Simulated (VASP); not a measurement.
# EuAl2Si2 (P-3m1) in VASP: a series of runs

Runs on EuAl2Si2. Level: PBEsol. Tasks: single point.

Program: VASP 6.6.1. These are calculated values, not measurements. Logs are shortened: lines on timing, memory, paths and dates and some standing lists are left out, and cuts for length are marked.

## Step 1: The cell of the first run

It takes space group P-3m1 (No. 164, trigonal). Conventional cell: a = 4.181 Å, b = 4.181 Å, c = 7.259 Å, α = 90.00°, β = 90.00°, γ = 120.00°. Within 4.0 Å of Eu (site symmetry -3m) lie 6 Si at 3.07 Å and 6 Al at 3.61 Å. Al (site symmetry 3m) has 4 Si at 2.54 to 2.67 Å and 3 Al at 3.06 Å within 3.4 Å. Within 3.4 Å of Si (site symmetry 3m) lie 4 Al at 2.54 to 2.67 Å and 3 Eu at 3.07 Å.

## Step 2: Single point, PBEsol, collinear spin, ferromagnetic start

Input file INCAR:

```
SYSTEM = EuAl2Si2
PREC     = Accurate       ! precision mode
ENCUT    = 520            ! plane-wave cutoff, eV
EDIFF    = 1E-6           ! SCF threshold, eV
ISMEAR   = -1             ! smearing method
SIGMA    = 0.1            ! smearing width, eV
LREAL    = .FALSE.        ! projectors in reciprocal space
LASPH    = .TRUE.         ! aspherical terms in the spheres
NELM     = 150            ! most SCF steps
ALGO     = Normal         ! electronic algorithm
ISIF     = 2              ! what is computed and relaxed
LWAVE    = .FALSE.        ! write WAVECAR
LCHARG   = .TRUE.         ! write CHGCAR
ISPIN    = 2              ! spin polarisation
MAGMOM   = 9.1 0 0 0 0    ! initial moments
LORBIT   = 11             ! projections on sites
LMAXMIX  = 6              ! l up to which the mixer works
GGA      = PS             ! functional
LELF     = .TRUE.         ! ELF
LVHAR    = .TRUE.       
NBANDS   = 28             ! bands
```

Input file KPOINTS:

```
regular mesh
0
G
  7 7 3
  0 0 0
```

Input file POSCAR:

```
EuAl2Si2
1.0
    4.1810000000      0.0000000000      0.0000000000
   -2.0905000000      3.6208522100      0.0000000000
    0.0000000000      0.0000000000      7.2590000000
Eu Al Si
1 2 2
Direct
    0.0000000000      0.0000000000      0.0000000000
    0.3333333333      0.6666666667      0.6298000000
    0.6666666667      0.3333333333      0.3702000000
    0.3333333333      0.6666666667      0.2617000000
    0.6666666667      0.3333333333      0.7383000000
```

Potentials or basis: VASP PAW PBE potentials, release 64 (Eu, Al, Si).

The run is started by

```
> cat potpaw_PBE.64/Eu/POTCAR potpaw_PBE.64/Al/POTCAR potpaw_PBE.64/Si/POTCAR > POTCAR
> mpirun -np 1 vasp_std > vasp.out
```

OUTCAR:

```text
SYSTEM = EuAl2Si2
   PREC = Accurate
   ENCUT = 520
   EDIFF = 1E-6
   ISMEAR = -1
   LREAL = .FALSE.
   LASPH = .TRUE.
   NELM = 150
   ISIF = 2
   ISPIN = 2
   LORBIT = 11
   GGA = PS

 ion  position               nearest neighbor table
   1  0.000  0.000  0.000-   4 3.07   5 3.07   5 3.07   4 3.07   5 3.07   4 3.07
   2  0.333  0.667  0.630-   5 2.54   5 2.54   5 2.54   4 2.67   3 3.06   3 3.06   3 3.06
   3  0.667  0.333  0.370-   4 2.54   4 2.54   4 2.54   5 2.67   2 3.06   2 3.06   2 3.06
   4  0.333  0.667  0.262-   3 2.54   3 2.54   3 2.54   2 2.67   1 3.07   1 3.07   1 3.07
   5  0.667  0.333  0.738-   2 2.54   2 2.54   2 2.54   3 2.67   1 3.07   1 3.07   1 3.07

  LATTYP: Found a hexagonal cell.
 ALAT       =     4.1810000000
 C/A-ratio  =     1.7361875149

  Lattice vectors:

 A1 = (   4.1810000000,   0.0000000000,   0.0000000000)
 A2 = (  -2.0905000000,   3.6208522100,   0.0000000000)
 A3 = (   0.0000000000,   0.0000000000,   7.2590000000)

Analysis of symmetry for initial positions (statically):
=====================================================================
 Subroutine PRICEL returns:
 Original cell was already a primitive cell.

 Routine SETGRP: Setting up the symmetry group for a
 hexagonal supercell.

 Subroutine GETGRP returns: Found 12 space group operations
 (whereof 12 operations were pure point group operations)
 out of a pool of 24 trial point group operations.

The static configuration has the point symmetry D_3d.

Analysis of symmetry for dynamics (positions and initial velocities):
=====================================================================
 Subroutine PRICEL returns:
 Original cell was already a primitive cell.

 Routine SETGRP: Setting up the symmetry group for a
 hexagonal supercell.

 Subroutine GETGRP returns: Found 12 space group operations
 (whereof 12 operations were pure point group operations)
 out of a pool of 24 trial point group operations.

The dynamic configuration has the point symmetry D_3d.

Analysis of structural, dynamic, and magnetic symmetry:
=====================================================================
 Subroutine PRICEL returns:
 Original cell was already a primitive cell.

 Routine SETGRP: Setting up the symmetry group for a
 hexagonal supercell.

 Subroutine GETGRP returns: Found 12 space group operations
 (whereof 12 operations were pure point group operations)
 out of a pool of 24 trial point group operations.

The overall configuration has the point symmetry D_3d.

 Subroutine INISYM returns: Found 12 space group operations
 (whereof 12 operations are pure point group operations),
 and found     1 'primitive' translations

----------------------------------------------------------------------------------------

                                     Primitive cell

  volume of cell :     109.8924

  direct lattice vectors                    reciprocal lattice vectors
     4.181000000  0.000000000  0.000000000     0.239177230  0.138089038  0.000000000
    -2.090500000  3.620852210  0.000000000     0.000000000  0.276178077  0.000000000
     0.000000000  0.000000000  7.259000000     0.000000000  0.000000000  0.137760022

  length of vectors
     4.181000000  4.180999997  7.259000000     0.276178077  0.276178077  0.137760022

  position of ions in fractional coordinates (direct lattice)
     0.000000000  0.000000000  0.000000000
     0.333333333  0.666666667  0.629800000
     0.666666667  0.333333333  0.370200000
     0.333333333  0.666666667  0.261700000
     0.666666667  0.333333333  0.738300000

  ion indices of the primitive-cell ions
   primitive index   ion index
                 1           1
                 2           2
                 3           3
                 4           4
                 5           5

----------------------------------------------------------------------------------------

 KPOINTS: regular mesh

Automatic generation of k-mesh.
 Grid dimensions read from file:
 generate k-points for:    7    7    3

 Generating k-lattice:

  Cartesian coordinates                     Fractional coordinates (reciprocal lattice)
     0.034168176  0.019727005  0.000000000     0.142857143  0.000000000  0.000000000
     0.000000000  0.039454011  0.000000000     0.000000000  0.142857143  0.000000000
     0.000000000  0.000000000  0.045920007     0.000000000  0.000000000  0.333333333

  Length of vectors
     0.039454011  0.039454011  0.045920007

  Shift w.r.t. Gamma in fractional coordinates (k-lattice)
     0.000000000  0.000000000  0.000000000

 Subroutine IBZKPT returns following result:
 ===========================================

 Found     20 irreducible k-points:

 Following reciprocal coordinates:
            Coordinates               Weight
  0.000000  0.000000  0.000000      1.000000
  0.142857 -0.000000  0.000000      6.000000
  0.285714 -0.000000  0.000000      6.000000
  0.428571 -0.000000  0.000000      6.000000
  0.142857  0.142857  0.000000      6.000000
  0.285714  0.142857  0.000000     12.000000
[... 12 lines left out ...]
  0.428571  0.142857  0.333333     12.000000
  0.285714  0.285714  0.333333     12.000000
   k-points           NKPTS =     20   k-points in BZ     NKDIM =     20   number of bands    NBANDS=     28
   number of dos      NEDOS =    301   number of ions     NIONS =      5
   total plane-waves  NPLWV =  55296
   dimension x,y,z NGX =    32 NGY =   32 NGZ =   54
   dimension x,y,z NGXF=    64 NGYF=   64 NGZF=  108
   ions per type =               1   2   2
   NGX,Y,Z   is equivalent  to a cutoff of  12.72, 12.72, 12.37 a.u.
   NGXF,Y,Z  is equivalent  to a cutoff of  25.45, 25.45, 24.73 a.u.
 SYSTEM =  EuAl2Si2
   PREC   = accura    normal or accurate (medium, high low for compatibility)
   ISTART =      0    job   : 0-new  1-cont  2-samecut
   ICHARG =      2    charge: 1-file 2-atom 10-const
   ISPIN  =      2    spin polarized calculation?
   LNONCOLLINEAR =      F non collinear calculations
   LSORBIT =      F    spin-orbit coupling
   LASPH  =      T    aspherical Exc in radial PAW
   ENCUT  =  520.0 eV  38.22 Ry    6.18 a.u.   7.77  7.77 13.50*2*pi/ulx,y,z
   NELM   =    150;   NELMIN=  2; NELMDL= -5     # of ELM steps
   EDIFF  = 0.1E-05   stopping-criterion for ELM
   LREAL  =      F    real-space projection
   EDIFFG = 0.1E-04   stopping-criterion for IOM
   NSW    =      0    number of steps for IOM
   IBRION =     -1    ionic relax: 0-MD 1-quasi-New 2-CG
   NFREE  =      0    steps in history (QN), initial steepest desc. (CG)
   ISIF   =      2    stress and relaxation
   ISYM   =      2    0-nonsym 1-usesym 2-fastsym
   POTIM  = 0.5000    time-step for ionic-motion
   TEBEG  =    0.0;   TEEND  =   0.0 temperature during run
   PSTRESS=    0.0 pullay stress
   NELECT =      31.0000    total number of electrons
   NUPDOWN=      -1.0000    fix difference up-down
   EMIN   =  10.00;   EMAX   =-10.00  energy-range for DOS
   EFERMI =   0.00;   METHOD = LEGACY
   ISMEAR =    -1;   SIGMA  =   0.10  broadening in eV -4-tet -1-fermi 0-gaus
   EFERMI_NEDOS =   21; number of points for ismear=-14 and -15
   IALGO  =     38    algorithm
   IMIX   =      4    mixing-type and parameters
     AMIX     =   0.40;   BMIX     =  1.00
     AMIX_MAG =   1.60;   BMIX_MAG =  1.00
  volume/ion in A,a.u.               =      21.98       148.32
  Fermi-wavevector in a.u.,A,eV,Ry     =   1.073675  2.028951 15.684495  1.152778
  Thomas-Fermi vector in A             =   2.209481
   LORBIT       =     11    0 simple, 1 ext, 2 COOP (PROOUT), +10 PAW based schemes
   GGA     = PS    functional components
   LHFCALC =     F    Hartree Fock is set to
   AEXX    =    0.0000 exact exchange contribution
   IVDW    =     0    specifies the selected vdW correction
   LEPSILON=     F    determine dielectric tensor
   LRPA    =     F    only Hartree local field effects (RPA)
 spin polarized calculation
  energy-cutoff  :      520.00
  volume of cell :      109.89
 maximum number of plane-waves:      2997
 NGX is ok and might be reduce to    32
   NGX = 15   NGY = 15   NGZ = 27

 number of electron      31.0000003 magnetization       6.8309833

 Free energy of the ion-electron system (eV)
  ---------------------------------------------------
  ext. energy  EPLUGINS =         0.00000000
  ---------------------------------------------------
  free energy    TOTEN  =       -33.23498804 eV

  energy without entropy =      -33.13639144  energy(sigma->0) =      -33.18568974

 E-fermi :   5.2100     XC(G=0):  -9.7849

 val. band max:        5.1889337009   @ k =   0.2857  -0.0000   0.0000
 cond. band min:       5.2484385701   @ k =   0.1429  -0.0000   0.0000
 fundamental gap:      0.0595048692
 Fermi energy:         5.2099962769

 spin component 1

 k-point     1 :       0.0000    0.0000    0.0000
  band No.  band energies     occupation
      1     -36.0992      1.00000
      2     -14.9174      1.00000
      3     -14.7523      1.00000
      4     -14.7523      1.00000
      5      -5.1736      1.00000
      6      -3.0241      1.00000
[... 19 lines left out ...]
     26       7.8978      0.00000
     27       7.8978      0.00000

 k-point     2 :       0.1429   -0.0000    0.0000
  band No.  band energies     occupation
      1     -36.0975      1.00000
      2     -14.9087      1.00000
      3     -14.7926      1.00000
      4     -14.7613      1.00000
      5      -4.9596      1.00000
      6      -2.9059      1.00000
[... 529 lines left out ...]
     26       9.6158      0.00000
     27      10.5157      0.00000

 k-point    20 :       0.2857    0.2857    0.3333
  band No.  band energies     occupation
      1     -36.0895      1.00000
      2     -14.9189      1.00000
      3     -14.8675      1.00000
      4     -14.8640      1.00000
      5      -3.0633      1.00000
      6      -2.4070      1.00000
[... 19 lines left out ...]
     26       9.6041      0.00000
     27       9.8222      0.00000
 Fermi energy:         5.2099962769

 spin component 2

 k-point     1 :       0.0000    0.0000    0.0000
  band No.  band energies     occupation
      1     -33.0915      1.00000
      2     -12.7672      1.00000
      3     -12.5447      1.00000
      4     -12.5447      1.00000
      5      -5.1555      1.00000
      6      -2.9520      1.00000
[... 19 lines left out ...]
     26       9.6488      0.00000
     27       9.6488      0.00000

 k-point     2 :       0.1429   -0.0000    0.0000
  band No.  band energies     occupation
      1     -33.0892      1.00000
      2     -12.7534      1.00000
      3     -12.6005      1.00000
      4     -12.5566      1.00000
      5      -4.9392      1.00000
      6      -2.8424      1.00000
[... 529 lines left out ...]
     26      10.5573      0.00000
     27      11.1584      0.00000

 k-point    20 :       0.2857    0.2857    0.3333
  band No.  band energies     occupation
      1     -33.0782      1.00000
      2     -12.7715      1.00000
      3     -12.6975      1.00000
      4     -12.6865      1.00000
      5      -3.0601      1.00000
      6      -2.3931      1.00000
[... 19 lines left out ...]
     26      10.2007      0.00000
     27      10.6291      0.00000
 [bands above 27 left out]

------------------------ aborting loop because EDIFF is reached ----------------------------------------

  FORCE on cell =-STRESS in cart. coord.  units (eV):
  Direction    XX          YY          ZZ          XY          YZ          ZX
  --------------------------------------------------------------------------------------
  -------------------------------------------------------------------------------------
  Total       -1.7551815     -1.7551815     -4.5807853     -0.0000000      0.0000000      0.0000000
  in kB      -25.5896804    -25.5896804    -66.7855883     -0.0000000      0.0000000      0.0000000
  external PRESSURE =     -39.3216497 kB  Pullay stress =       0.0000000 kB

 VOLUME and BASIS-vectors are now :
 -----------------------------------------------------------------------------
  energy-cutoff  :      520.00
  volume of cell :      109.89
      direct lattice vectors                 reciprocal lattice vectors
     4.181000000  0.000000000  0.000000000     0.239177230  0.138089038  0.000000000
    -2.090500000  3.620852210  0.000000000     0.000000000  0.276178077  0.000000000
     0.000000000  0.000000000  7.259000000     0.000000000  0.000000000  0.137760022

 POSITION                                       TOTAL-FORCE (eV/Angst)
 -----------------------------------------------------------------------------------
      0.00000      0.00000      0.00000        -0.000000     -0.000000     -0.000000
     -0.00000      2.41390      4.57172         0.000000     -0.000000     -0.004617
      2.09050      1.20695      2.68728        -0.000000      0.000000      0.004617
     -0.00000      2.41390      1.89968         0.000000     -0.000000      0.337317
      2.09050      1.20695      5.35932        -0.000000      0.000000     -0.337317
 -----------------------------------------------------------------------------------
    total drift:                                0.000000      0.000000      0.000000

  FREE ENERGIE OF THE ION-ELECTRON SYSTEM (eV)
  ---------------------------------------------------
  free  energy   TOTEN  =       -33.2349880360 eV

  energy  without entropy=      -33.1363914363  energy(sigma->0) =      -33.18568974

 total charge

# of ion       s       p       d       f       tot
--------------------------------------------------
    1        2.034   5.704   0.404   6.547  14.690
    2        0.398   0.349   0.000   0.000   0.747
    3        0.398   0.349   0.000   0.000   0.747
    4        0.772   0.924   0.000   0.000   1.696
    5        0.772   0.924   0.000   0.000   1.696
--------------------------------------------------
tot          4.373   8.251   0.404   6.547  19.576

 magnetization (x)

# of ion       s       p       d       f       tot
--------------------------------------------------
    1       -0.009  -0.096   0.091   6.514   6.500
    2       -0.001  -0.003   0.000   0.000  -0.004
    3       -0.001  -0.003   0.000   0.000  -0.004
    4       -0.007  -0.018   0.000   0.000  -0.025
    5       -0.007  -0.018   0.000   0.000  -0.025
--------------------------------------------------
tot         -0.025  -0.139   0.091   6.514   6.441
```

Run time: 2.1 min. Hardware: 1 thread of AMD EPYC 9R45 (Zen 5), shared host; peak memory 0.3 GiB.

What came out:

```
Free energy                                           : -33.2350 eV
Pressure                                              : -3.9 GPa
Largest force                                         : 0.337 eV/Å
Net moment                                            : 6.83 μB per cell
Site moments                                          : Eu +6.50; Al -0.00; Si -0.03 μB
Valence electrons inside the program's atomic spheres : Eu 14.69; Al 0.75; Si 1.70
```

Forces on the atoms (eV/Å):
```
Eu   0.000  0.000  0.000
Al   0.000  0.000 -0.005
Al   0.000  0.000  0.005
Si   0.000  0.000  0.337
Si   0.000  0.000 -0.337
```

Levels at points of the mesh, in eV from the Fermi level:
Spin up:
```
           k point  band 15  band 16  band 17  band 18  band 19  band 20  band 21  band 22  band 23  band 24
(0.00, 0.00, 0.00)    -0.44    -0.34     0.15     0.47     0.53     0.53     1.03     1.44     1.44     2.10
```
Spin down:
| k point | band 9 | band 10 | band 11 | band 12 | band 13 | band 14 | band 15 | band 16 |
| --- | --- | --- | --- | --- | --- | --- | --- | --- |
| (0.00, 0.00, 0.00) | -1.45 | 0.04 | 0.06 | 0.06 | 0.45 | 0.92 | 1.84 | 1.84 |

Caveat: the cell stands under tension; the PAW data sets were made with another functional, which shifts forces and pressure a little; spin-orbit coupling is left out, which moves the levels of the heavy elements; semilocal functionals describe open f shells poorly, which spoils levels, moments and volumes. The state reached can hang on the start; a lower one may exist.

## Step 3: Single point, PBEsol, collinear spin, ferromagnetic start

Input file INCAR:

```
ALGO     = Normal         # electronic algorithm
EDIFF    = 1E-7           # SCF threshold, eV
ENCUT    = 520            # plane-wave cutoff, eV
GGA      = PS             # functional
ISIF     = 2              # what is computed and relaxed
ISMEAR   = -1             # smearing method
ISPIN    = 2              # spin polarisation
LASPH    = True           # aspherical terms in the spheres
LCHARG   = True           # write CHGCAR
LELF     = True           # ELF
LMAXMIX  = 6              # l up to which the mixer works
LORBIT   = 11             # projections on sites
LREAL    = False          # projectors in reciprocal space
LVHAR    = True         
LWAVE    = False          # write WAVECAR
MAGMOM   = 9.1 0 0 0 0    # initial moments
NBANDS   = 28             # bands
NELM     = 150            # most SCF steps
PREC     = Accurate       # precision mode
SIGMA    = 0.1            # smearing width, eV
```

Input file KPOINTS:

```
k-points
0
Gamma
  7 7 3
```

POSCAR is that of step 2.

Potentials or basis: VASP PAW PBE potentials, release 64 (Eu, Al, Si).

The run is started by

```
> cat potpaw_PBE.64/Eu/POTCAR potpaw_PBE.64/Al/POTCAR potpaw_PBE.64/Si/POTCAR > POTCAR
> mpirun -np 1 vasp_std > vasp.out
```

Wall time 2.4 min (1 thread of AMD EPYC 9R45 (Zen 5), shared host); peak memory 0.3 GiB.

The run converged. Its results:

- Free energy: -33.2350 eV
- Pressure: -3.9 GPa
- Largest force: 0.337 eV/Å
- Net moment: 6.83 μB per cell
- Site moments: Eu +6.50; Al -0.00; Si -0.03 μB
- Valence electrons inside the program's atomic spheres: Eu 14.69; Al 0.75; Si 1.70

Forces in eV/Å, atoms in the order of the input:
```
Eu   0.000  0.000  0.000
Al   0.000  0.000 -0.004
Al   0.000  0.000  0.004
Si   0.000  0.000  0.337
Si   0.000  0.000 -0.337
```

Stress tensor (GPa, compression positive):
```
-2.55  0.00  0.00
 0.00 -2.55  0.00
 0.00  0.00 -6.66
```

Levels at points of the mesh, in eV from the Fermi level:
Spin up:
```tsv
k point	band 16	band 17	band 18	band 19	band 20	band 21	band 22	band 23
(0.00, 0.00, 0.00)	-0.34	0.15	0.47	0.53	0.53	1.03	1.44	1.44
```
Spin down:
```tsv
k point	band 9	band 10	band 11	band 12	band 13	band 14	band 15	band 16
(0.00, 0.00, 0.00)	-1.45	0.04	0.06	0.06	0.45	0.92	1.84	1.84
```

Caveat: the cell stands under tension; the PAW data sets were made with another functional, which shifts forces and pressure a little; spin-orbit coupling is left out, which moves the levels of the heavy elements; semilocal functionals describe open f shells poorly, which spoils levels, moments and volumes. The state reached can hang on the start; a lower one may exist.
